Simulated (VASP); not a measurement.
# Settings for Ta: energy along a vibration (SMASS = -2)

Ta, Fm-3m (no. 225), atoms displaced along the mode, 2 atoms in the cell. LDA, energy along a line of displacements; PAW potentials Ta_pv (LDA set). VASP 6.6.1.

Wanted: harmonic frequency within 1 %.

Space group without the displacement: Fm-3m (no. 225); Mode: transverse mode at X.

POSCAR of the starting run:
```
Ta
1.0
    2.1100000000      2.1100000000      0.0000000000
   -2.1100000000      2.1100000000      0.0000000000
    0.0000000000      0.0000000000      4.2200000000
Ta
2
Direct
   -0.0094786730      0.0094786730      0.0000000000
    0.5094786730      0.4905213270      0.5000000000

    0.0100000000   0.0000000000   0.0000000000
   -0.0100000000   0.0000000000   0.0000000000
```

The series start from k mesh: 7 × 7 × 5; Cutoff (eV): 300; Step along the mode (Å): 0.02; Electronic threshold (eV): 1e-7. Each series keeps the choices made before it, and each single choice may use up half of a tolerance.

## k mesh

| k mesh | Harmonic frequency (THz) | Time (s) |
|---|---|---|
| 3 × 3 × 2 | 2.783 | 9.0 |
| 4 × 4 × 3 | 2.172 | 17 |
| 5 × 5 × 4 | 2.779 | 28 |
| 7 × 7 × 5 | 3.121 | 60 |
| 8 × 8 × 6 | 2.823 | 90 |
| 10 × 10 × 7 | 3.041 | 139 |
| 13 × 13 × 9 (reference) | 3.163 | 300 |

Chosen: 13 × 13 × 9; the next looser run is off by more than half of the tolerance, so convergence isn't shown beyond this value.

## Cutoff (eV)

| Cutoff (eV) | Harmonic frequency (THz) | Time (s) |
|---|---|---|
| 160 | 2.859 | 109 |
| 200 | 3.258 | 191 |
| 230 | 3.146 | 222 |
| 260 | 3.149 | 250 |
| 300 | 3.163 | 300 |
| 340 (reference) | 3.161 | 458 |

Chosen: 230, the loosest value from which every tighter one stays within half of the tolerance.

## Electronic threshold (eV)

| Electronic threshold (eV) | Harmonic frequency (THz) | Time (s) |
|---|---|---|
| 0.001 | 3.142 | 169 |
| 0.0001 | 3.142 | 216 |
| 1e-5 | 3.142 | 224 |
| 1e-6 | 3.142 | 242 |
| 1e-7 | 3.142 | 264 |
| 1e-8 (reference) | 3.142 | 280 |

Chosen: 0.001.

Also changed on the way: Step along the mode (Å): 0.08.

## All choices together

| Input | Harmonic frequency (THz) | Time (s) |
|---|---|---|
| defaults on a coarse mesh (naive) | 2.409 | 3.9 |
| chosen settings | 3.142 | 169 |
| reference settings throughout | 3.162 | 406 |

The chosen settings stay within the tolerance of the reference run, but the reference itself isn't shown to be converged in: k mesh.

## The input

INCAR:
```
ALGO = Normal
EDIFF = 0.001
ENCUT = 230
GGA = CA
IBRION = 0
ISMEAR = 1
ISYM = 0
IWAVPR = 11
KPAR = 2
LASPH = T
LCHARG = F
LREAL = F
LWAVE = F
NELMIN = 4
NSW = 9
POTIM = 1
PREC = Accurate
SIGMA = 0.15
SMASS = -2
```

KPOINTS:
```
Automatic mesh
0
Gamma
  13 13 9
  0 0 0
```

POSCAR:
```
Ta
1.0
    2.1100000000      2.1100000000      0.0000000000
   -2.1100000000      2.1100000000      0.0000000000
    0.0000000000      0.0000000000      4.2200000000
Ta
2
Direct
   -0.0379146919      0.0379146919      0.0000000000
    0.5379146919      0.4620853081      0.5000000000

    0.0400000000   0.0000000000   0.0000000000
   -0.0400000000   0.0000000000   0.0000000000
```

Commands:
```
cat potpaw_LDA.64/Ta_pv/POTCAR > POTCAR
mpirun -np 2 vasp_std > vasp.out
```

Limits: NELMIN = 4 forces that many electronic steps, so a loose EDIFF looks better here than it is.

The chosen input took VASP 6.6.1 169 s on 2 cores (AMD EPYC 7R43 (Zen 3)), a shared host.
